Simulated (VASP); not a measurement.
# YHSe (P-6m2) in VASP: a series of runs

One crystal, YHSe, is run at these levels: r2SCAN; tasks: single point.

All numbers are computed with VASP 6.6.1; they aren't measurements. Logs are shortened: lines on timing, memory, paths and dates and some standing lists are left out, and cuts for length are marked.

### 1 The crystal as given

Symmetry: P-6m2, No. 187, hexagonal system. Conventional cell: a = 3.736 Å, b = 3.736 Å, c = 3.808 Å, α = 90.00°, β = 90.00°, γ = 120.00°. Y (site symmetry -6m2) has 3 H at 2.16 Å as nearest neighbours. H (site symmetry -6m2) is surrounded by 3 Y at 2.16 Å. Se (site symmetry -6m2) has 6 H at 2.88 Å and 6 Y at 2.88 Å as nearest neighbours.

The cell comes from a database or a generator and needn't be the stable form of this composition.

### 2 Single point, r2SCAN

POSCAR reads:

```
YHSe
1.0
    3.7356465729      0.0000000000      0.0000000000
   -1.8678237727      3.2351650066      0.0000000000
    0.0000000000      0.0000000000      3.8082201785
Y H Se
1 1 1
Direct
    0.0000000000      0.0000000000      0.0000000000
    0.3333333333      0.6666666667      0.0000000000
    0.6666666667      0.3333333333      0.5000000000
```

INCAR.step1 reads:

```
SYSTEM = YHSe
ALGO = Normal ; EDIFF = 1E-4
ENCUT = 520 ; GGA = PE
ISMEAR = 0 ; LASPH = .TRUE.
LCHARG = .FALSE. ; LREAL = .FALSE.
LWAVE = .TRUE. ; NBANDS = 16
NELM = 100 ; PREC = Accurate
SIGMA = 0.01
```

INCAR.step2 reads:

```
SYSTEM = YHSe
ALGO = Normal ; EDIFF = 1E-7
ENCUT = 520 ; ISIF = 2
ISMEAR = 0 ; ISTART = 1
LASPH = .TRUE. ; LCHARG = .FALSE.
LMIXTAU = .TRUE. ; LREAL = .FALSE.
LWAVE = .FALSE. ; METAGGA = R2SCAN
NBANDS = 16 ; NELM = 100
PREC = Accurate ; SIGMA = 0.01
```

KPOINTS reads:

```
k-points
0
G
  6 6 5
  0 0 0
```

Potentials or basis: VASP PAW PBE potentials, release 64 (Y_sv, H, Se).

On the command line:

```
> cat potpaw_PBE.64/Y_sv/POTCAR potpaw_PBE.64/H/POTCAR potpaw_PBE.64/Se/POTCAR > POTCAR
> cp INCAR.step1 INCAR
> mpirun -np 1 vasp_std > vasp.out
> cp INCAR.step2 INCAR
> mpirun -np 1 vasp_std > vasp.out
```

OUTCAR:

```text
SYSTEM = YHSe
   EDIFF = 1E-7
   ENCUT = 520
   ISIF = 2
   ISMEAR = 0
   ISTART = 1
   LASPH = .TRUE.
   LREAL = .FALSE.
   METAGGA = R2SCAN
   NELM = 100
   PREC = Accurate

 ion  position               nearest neighbor table
   1  0.000  0.000  0.000-   2 2.16   2 2.16   2 2.16   3 2.88   3 2.88   3 2.88   3 2.88   3 2.88
                             3 2.88
   2  0.333  0.667  0.000-   1 2.16   1 2.16   1 2.16
   3  0.667  0.333  0.500-   1 2.88   1 2.88   1 2.88   1 2.88   1 2.88   1 2.88

  LATTYP: Found a hexagonal cell.
 ALAT       =     3.7356465729
 C/A-ratio  =     1.0194273211

  Lattice vectors:

 A1 = (   3.7356465729,   0.0000000000,   0.0000000000)
 A2 = (  -1.8678237727,   3.2351650066,   0.0000000000)
 A3 = (   0.0000000000,   0.0000000000,   3.8082201785)

Analysis of symmetry for initial positions (statically):
=====================================================================
 Subroutine PRICEL returns:
 Original cell was already a primitive cell.

 Routine SETGRP: Setting up the symmetry group for a
 hexagonal supercell.

 Subroutine GETGRP returns: Found 12 space group operations
 (whereof 12 operations were pure point group operations)
 out of a pool of 24 trial point group operations.

The static configuration has the point symmetry D_3h.

Analysis of symmetry for dynamics (positions and initial velocities):
=====================================================================
 Subroutine PRICEL returns:
 Original cell was already a primitive cell.

 Routine SETGRP: Setting up the symmetry group for a
 hexagonal supercell.

 Subroutine GETGRP returns: Found 12 space group operations
 (whereof 12 operations were pure point group operations)
 out of a pool of 24 trial point group operations.

The dynamic configuration has the point symmetry D_3h.

 Subroutine INISYM returns: Found 12 space group operations
 (whereof 12 operations are pure point group operations),
 and found     1 'primitive' translations

----------------------------------------------------------------------------------------

                                     Primitive cell

  volume of cell :      46.0240

  direct lattice vectors                    reciprocal lattice vectors
     3.735646573  0.000000000  0.000000000     0.267691277  0.154551662  0.000000000
    -1.867823773  3.235165007  0.000000000     0.000000000  0.309103244  0.000000000
     0.000000000  0.000000000  3.808220179     0.000000000  0.000000000  0.262589859

  length of vectors
     3.735646573  3.735646968  3.808220179     0.309103277  0.309103244  0.262589859

  position of ions in fractional coordinates (direct lattice)
     0.000000000  0.000000000  0.000000000
     0.333333333  0.666666667  0.000000000
     0.666666667  0.333333333  0.500000000

  ion indices of the primitive-cell ions
   primitive index   ion index
                 1           1
                 2           2
                 3           3

----------------------------------------------------------------------------------------

 KPOINTS: k-points

Automatic generation of k-mesh.
 Grid dimensions read from file:
 generate k-points for:    6    6    5

 Generating k-lattice:

  Cartesian coordinates                     Fractional coordinates (reciprocal lattice)
     0.044615213  0.025758610  0.000000000     0.166666667 -0.000000000  0.000000000
     0.000000000  0.051517207  0.000000000     0.000000000  0.166666667  0.000000000
     0.000000000  0.000000000  0.052517972     0.000000000  0.000000000  0.200000000

  Length of vectors
     0.051517213  0.051517207  0.052517972

  Shift w.r.t. Gamma in fractional coordinates (k-lattice)
     0.000000000  0.000000000  0.000000000

 Subroutine IBZKPT returns following result:
 ===========================================

 Found     21 irreducible k-points:

 Following reciprocal coordinates:
            Coordinates               Weight
  0.000000  0.000000  0.000000      1.000000
  0.166667 -0.000000  0.000000      6.000000
  0.333333  0.000000  0.000000      6.000000
  0.500000  0.000000  0.000000      3.000000
  0.166667  0.166667  0.000000      6.000000
  0.333333  0.166667  0.000000     12.000000
[... 13 lines left out ...]
  0.333333  0.166667  0.400000     24.000000
  0.333333  0.333333  0.400000      4.000000
   k-points           NKPTS =     21   k-points in BZ     NKDIM =     21   number of bands    NBANDS=     16
   number of dos      NEDOS =    301   number of ions     NIONS =      3
   total plane-waves  NPLWV =  21952
   dimension x,y,z NGX =    28 NGY =   28 NGZ =   28
   dimension x,y,z NGXF=    56 NGYF=   56 NGZF=   56
   ions per type =               1   1   1
   NGX,Y,Z   is equivalent  to a cutoff of  12.46, 12.46, 12.22 a.u.
   NGXF,Y,Z  is equivalent  to a cutoff of  24.92, 24.92, 24.45 a.u.
 SYSTEM =  YHSe
   PREC   = accura    normal or accurate (medium, high low for compatibility)
   ISTART =      1    job   : 0-new  1-cont  2-samecut
   ICHARG =      0    charge: 1-file 2-atom 10-const
   ISPIN  =      1    spin polarized calculation?
   LNONCOLLINEAR =      F non collinear calculations
   LSORBIT =      F    spin-orbit coupling
   LASPH  =      T    aspherical Exc in radial PAW
   ENCUT  =  520.0 eV  38.22 Ry    6.18 a.u.   6.95  6.95  7.08*2*pi/ulx,y,z
   NELM   =    100;   NELMIN=  2; NELMDL=  0     # of ELM steps
   EDIFF  = 0.1E-06   stopping-criterion for ELM
   LREAL  =      F    real-space projection
   EDIFFG = 0.1E-05   stopping-criterion for IOM
   NSW    =      0    number of steps for IOM
   IBRION =     -1    ionic relax: 0-MD 1-quasi-New 2-CG
   NFREE  =      0    steps in history (QN), initial steepest desc. (CG)
   ISIF   =      2    stress and relaxation
   ISYM   =      2    0-nonsym 1-usesym 2-fastsym
   POTIM  = 0.5000    time-step for ionic-motion
   TEBEG  =    0.0;   TEEND  =   0.0 temperature during run
   PSTRESS=    0.0 pullay stress
   NELECT =      18.0000    total number of electrons
   NUPDOWN=      -1.0000    fix difference up-down
   EMIN   =  10.00;   EMAX   =-10.00  energy-range for DOS
   EFERMI =   0.00;   METHOD = LEGACY
   ISMEAR =     0;   SIGMA  =   0.01  broadening in eV -4-tet -1-fermi 0-gaus
   EFERMI_NEDOS =   21; number of points for ismear=-14 and -15
   IALGO  =     38    algorithm
   IMIX   =      4    mixing-type and parameters
     AMIX     =   0.40;   BMIX     =  1.00
     AMIX_MAG =   1.60;   BMIX_MAG =  1.00
  volume/ion in A,a.u.               =      15.34       103.53
  Fermi-wavevector in a.u.,A,eV,Ry     =   1.197212  2.262402 19.501442  1.433316
  Thomas-Fermi vector in A             =   2.333132
   LORBIT       =      0    0 simple, 1 ext, 2 COOP (PROOUT), +10 PAW based schemes
   METAGGA = R2SCAN    functional components
   LHFCALC =     F    Hartree Fock is set to
   AEXX    =    0.0000 exact exchange contribution
   IVDW    =     0    specifies the selected vdW correction
   LEPSILON=     F    determine dielectric tensor
   LRPA    =     F    only Hartree local field effects (RPA)
 non-spin polarized calculation
 Gauss-broadening in eV      SIGMA  =   0.01
  energy-cutoff  :      520.00
  volume of cell :       46.02
 maximum number of plane-waves:      1254
 NGX is ok and might be reduce to    28
   NGX = 13   NGY = 13   NGZ = 15

 number of electron      18.0000000 magnetization

 Free energy of the ion-electron system (eV)
  ---------------------------------------------------
  ext. energy  EPLUGINS =         0.00000000
  ---------------------------------------------------
  free energy    TOTEN  =       -42.95577070 eV

  energy without entropy =      -42.95577070  energy(sigma->0) =      -42.95577070

 E-fermi :   4.2740     XC(G=0): -11.1508

 val. band max:        4.2247506751   @ k =   0.0000   0.0000   0.4000
 cond. band min:       6.3836907666   @ k =   0.0000   0.0000   0.0000
 fundamental gap:      2.1589400916
 Fermi energy:         4.2739909398

 k-point     1 :       0.0000    0.0000    0.0000
  band No.  band energies     occupation
      1     -38.8165      2.00000
      2     -18.1758      2.00000
      3     -18.0438      2.00000
      4     -18.0438      2.00000
      5      -9.5606      2.00000
      6       0.6474      2.00000
[... 8 lines left out ...]
     15      12.7479      0.00000
     16      14.4093      0.00000

 k-point     2 :       0.1667   -0.0000    0.0000
  band No.  band energies     occupation
      1     -38.8080      2.00000
      2     -18.1661      2.00000
      3     -18.1599      2.00000
      4     -18.0659      2.00000
      5      -9.2854      2.00000
      6       0.2163      2.00000
[... 8 lines left out ...]
     15      13.1343      0.00000
     16      15.0174      0.00000

 k-point     3 :       0.3333    0.0000    0.0000
  band No.  band energies     occupation
      1     -38.7908      2.00000
      2     -18.3971      2.00000
      3     -18.1280      2.00000
      4     -18.1097      2.00000
      5      -8.7070      2.00000
      6      -0.8171      2.00000
[... 8 lines left out ...]
     15      13.1218      0.00000
     16      15.0742      0.00000

 k-point     4 :       0.5000    0.0000    0.0000
  band No.  band energies     occupation
      1     -38.7822      2.00000
      2     -18.5067      2.00000
      3     -18.1314      2.00000
      4     -18.1119      2.00000
      5      -8.3965      2.00000
      6      -1.2940      2.00000
[... 8 lines left out ...]
     15      11.7873      0.00000
     16      16.3923      0.00000

 k-point     5 :       0.1667    0.1667    0.0000
  band No.  band energies     occupation
      1     -38.7951      2.00000
      2     -18.3178      2.00000
      3     -18.1360      2.00000
      4     -18.1232      2.00000
      5      -8.8568      2.00000
      6      -0.4568      2.00000
[... 8 lines left out ...]
     15      13.8948      0.00000
     16      15.0049      0.00000

 k-point     6 :       0.3333    0.1667    0.0000
  band No.  band energies     occupation
      1     -38.7822      2.00000
      2     -18.4460      2.00000
      3     -18.1970      2.00000
      4     -18.1120      2.00000
      5      -8.4022      2.00000
      6      -0.9443      2.00000
[... 8 lines left out ...]
     15      13.2748      0.00000
     16      15.5305      0.00000
[... 210 lines left out ...]
 k-point    18 :       0.5000    0.0000    0.4000
  band No.  band energies     occupation
      1     -38.7713      2.00000
      2     -18.4317      2.00000
      3     -18.3122      2.00000
      4     -18.1038      2.00000
      5      -8.4181      2.00000
      6      -0.1919      2.00000
[... 8 lines left out ...]
     15      12.7235      0.00000
     16      13.7871      0.00000

 k-point    19 :       0.1667    0.1667    0.4000
  band No.  band energies     occupation
      1     -38.7837      2.00000
      2     -18.3698      2.00000
      3     -18.2615      2.00000
      4     -18.0951      2.00000
      5      -8.4880      2.00000
      6      -0.7949      2.00000
[... 8 lines left out ...]
     15      13.1014      0.00000
     16      14.2041      0.00000

 k-point    20 :       0.3333    0.1667    0.4000
  band No.  band energies     occupation
      1     -38.7713      2.00000
      2     -18.3787      2.00000
      3     -18.3120      2.00000
      4     -18.1608      2.00000
      5      -8.4121      2.00000
      6      -0.0221      2.00000
[... 8 lines left out ...]
     15      12.3768      0.00000
     16      13.5154      0.00000

 k-point    21 :       0.3333    0.3333    0.4000
  band No.  band energies     occupation
      1     -38.7672      2.00000
      2     -18.3101      2.00000
      3     -18.2941      2.00000
      4     -18.2912      2.00000
      5      -8.3797      2.00000
      6      -0.0286      2.00000
[... 8 lines left out ...]
     15      12.5177      0.00000
     16      13.8732      0.00000

------------------------ aborting loop because EDIFF is reached ----------------------------------------

  FORCE on cell =-STRESS in cart. coord.  units (eV):
  Direction    XX          YY          ZZ          XY          YZ          ZX
  --------------------------------------------------------------------------------------
  -------------------------------------------------------------------------------------
  Total        2.4482195      2.4482198      2.5005514     -0.0000004      0.0000000      0.0000000
  in kB       85.2268970     85.2269062     87.0486634     -0.0000128      0.0000000      0.0000000
  external PRESSURE =      85.8341555 kB  Pullay stress =       0.0000000 kB

 VOLUME and BASIS-vectors are now :
 -----------------------------------------------------------------------------
  energy-cutoff  :      520.00
  volume of cell :       46.02
      direct lattice vectors                 reciprocal lattice vectors
     3.735646573  0.000000000  0.000000000     0.267691277  0.154551662  0.000000000
    -1.867823773  3.235165007  0.000000000     0.000000000  0.309103244  0.000000000
     0.000000000  0.000000000  3.808220179     0.000000000  0.000000000  0.262589859

 POSITION                                       TOTAL-FORCE (eV/Angst)
 -----------------------------------------------------------------------------------
      0.00000      0.00000      0.00000         0.000000      0.000000      0.000000
     -0.00000      2.15678      0.00000        -0.000000      0.000000      0.000000
      1.86782      1.07839      1.90411         0.000000     -0.000000      0.000000
 -----------------------------------------------------------------------------------
    total drift:                               -0.000004     -0.000001      0.000000

  FREE ENERGIE OF THE ION-ELECTRON SYSTEM (eV)
  ---------------------------------------------------
  free  energy   TOTEN  =       -42.9557706988 eV

  energy  without entropy=      -42.9557706988  energy(sigma->0) =      -42.95577070
```

It took 92 s on 1 thread of Intel Xeon Platinum 8375C at 2.90GHz (Ice Lake), shared host; peak memory 0.18 GiB.

What came out:

* Free energy: -42.9558 eV
* Pressure: 8.6 GPa
* Band gap on the k mesh: 2.16 eV, indirect (least direct gap 2.49 eV)

Stress tensor (GPa, compression positive):
```
8.52 0.00 0.00
0.00 8.52 0.00
0.00 0.00 8.70
```

Levels at points of the mesh, in eV from the valence-band top:
```csv
k point,band 7,band 8,band 9,band 10,band 11,band 12
"(0.00, 0.00, 0.00)",-1.55,-1.45,-1.45,2.16,4.72,4.72
"(0.50, 0.00, 0.00)",-2.40,-2.12,-1.33,3.50,4.16,5.44
```

Caveat: the PAW data sets were made with another functional, which shifts forces and pressure a little; an odd mesh through Γ misses points on the zone boundary, where band edges often lie.

### 3 Single point, r2SCAN

This run uses another cell than the first one, of 15.79 Å³/atom, 1.029 times its volume.

POSCAR reads:

```
YHSe
1.0
    3.7713965592      0.0000000000      0.0000000000
   -1.8856987705      3.2661254046      0.0000000000
    0.0000000000      0.0000000000      3.8446646913
Y H Se
1 1 1
Direct
    0.0000000000      0.0000000000      0.0000000000
    0.3333333333      0.6666666667      0.0000000000
    0.6666666667      0.3333333333      0.5000000000
```

INCAR.step1 reads:

```
SYSTEM = YHSe
PREC = Accurate
ENCUT = 520
ISMEAR = 0
SIGMA = 0.01
LREAL = .FALSE.
LASPH = .TRUE.
NELM = 100
NBANDS = 16
GGA = PE
ALGO = Normal
EDIFF = 1E-4
LWAVE = .TRUE.
LCHARG = .FALSE.
```

INCAR.step2 reads:

```
SYSTEM = YHSe
PREC = Accurate
ENCUT = 520
EDIFF = 1E-7
ISMEAR = 0
SIGMA = 0.01
LREAL = .FALSE.
LASPH = .TRUE.
NELM = 100
ALGO = Normal
ISIF = 2
LWAVE = .FALSE.
LCHARG = .TRUE.
METAGGA = R2SCAN
LMIXTAU = .TRUE.
LELF = .TRUE.
LVHAR = .TRUE.
NBANDS = 16
ISTART = 1
```

KPOINTS reads:

```
Automatic mesh
0
G
  6 6 5
  0 0 0
```

Potentials or basis: VASP PAW PBE potentials, release 64 (Y_sv, H, Se).

On the command line:

```
> cat potpaw_PBE.64/Y_sv/POTCAR potpaw_PBE.64/H/POTCAR potpaw_PBE.64/Se/POTCAR > POTCAR
> cp INCAR.step1 INCAR
> mpirun -np 1 vasp_std > vasp.out
> cp INCAR.step2 INCAR
> mpirun -np 1 vasp_std > vasp.out
```

Wall time 70 s (1 thread of Intel Xeon Platinum 8375C at 2.90GHz (Ice Lake), shared host); peak memory 0.19 GiB.

It converged, with:

```yaml
Free_energy: -43.0137 eV
Pressure: 5.3 GPa
Band_gap_on_the_k_mesh: 2.16 eV, indirect (least direct gap 2.50 eV)
```

Stress tensor (GPa, compression positive):
```
5.25 0.00 0.00
0.00 5.25 0.00
0.00 0.00 5.43
```

Levels at points of the mesh, in eV from the valence-band top:
```
           k point  band 6  band 7  band 8  band 9  band 10  band 11  band 12  band 13
(0.00, 0.00, 0.00)   -3.52   -1.55   -1.40   -1.40     2.16     4.62     4.62     4.84
(0.50, 0.00, 0.00)   -5.39   -2.33   -2.05   -1.32     3.45     4.11     5.35     5.36
```

Caveat: the PAW data sets were made with another functional, which shifts forces and pressure a little; an odd mesh through Γ misses points on the zone boundary, where band edges often lie.

### 4 Single point, r2SCAN

This run uses another cell than the first one, of 16.23 Å³/atom, 1.058 times its volume.

POSCAR reads:

```
YHSe
1.0
    3.8064813326      0.0000000000      0.0000000000
   -1.9032411618      3.2965097113      0.0000000000
    0.0000000000      0.0000000000      3.8804310679
Y H Se
1 1 1
Direct
    0.0000000000      0.0000000000      0.0000000000
    0.3333333333      0.6666666667      0.0000000000
    0.6666666667      0.3333333333      0.5000000000
```

INCAR.step1 reads:

```
SYSTEM = YHSe
ALGO = Normal
EDIFF = 1E-4
ENCUT = 520
GGA = PE
ISMEAR = 0
LASPH = .TRUE.
LCHARG = .FALSE.
LREAL = .FALSE.
LWAVE = .TRUE.
NBANDS = 16
NELM = 60
PREC = Accurate
SIGMA = 0.01
```

INCAR.step2 reads:

```
SYSTEM = YHSe
ALGO = Normal
EDIFF = 1E-6
ENCUT = 520
ISIF = 2
ISMEAR = 0
ISTART = 1
LASPH = .TRUE.
LCHARG = .FALSE.
LMIXTAU = .TRUE.
LREAL = .FALSE.
LWAVE = .FALSE.
METAGGA = R2SCAN
NBANDS = 16
NELM = 60
PREC = Accurate
SIGMA = 0.01
```

KPOINTS reads:

```
k-points
0
G
  6 6 5
  0 0 0
```

On the command line:

```
> cat potpaw_PBE.64/Y_sv/POTCAR potpaw_PBE.64/H/POTCAR potpaw_PBE.64/Se/POTCAR > POTCAR
> cp INCAR.step1 INCAR
> mpirun -np 1 vasp_std > vasp.out
> cp INCAR.step2 INCAR
> mpirun -np 1 vasp_std > vasp.out
```

Run time: 58 s. Hardware: 1 thread of Intel Xeon Platinum 8375C at 2.90GHz (Ice Lake), shared host; peak memory 0.19 GiB.

Results (log left out):

```
Free energy            : -43.0463 eV
Pressure               : 2.5 GPa
Band gap on the k mesh : 2.16 eV, indirect (least direct gap 2.50 eV)
```

Stress tensor (GPa, compression positive):
```
2.39 0.00 0.00
0.00 2.39 0.00
0.00 0.00 2.59
```

Levels at points of the mesh, in eV from the valence-band top:
| k point | band 6 | band 7 | band 8 | band 9 | band 10 | band 11 | band 12 | band 13 |
| --- | --- | --- | --- | --- | --- | --- | --- | --- |
| (0.00, 0.00, 0.00) | -3.46 | -1.54 | -1.36 | -1.36 | 2.16 | 4.53 | 4.53 | 4.76 |
| (0.50, 0.00, 0.00) | -5.27 | -2.26 | -1.98 | -1.30 | 3.41 | 4.06 | 5.21 | 5.27 |

Caveat: the PAW data sets were made with another functional, which shifts forces and pressure a little; an odd mesh through Γ misses points on the zone boundary, where band edges often lie.

(Part 1 of 2 ends here.)
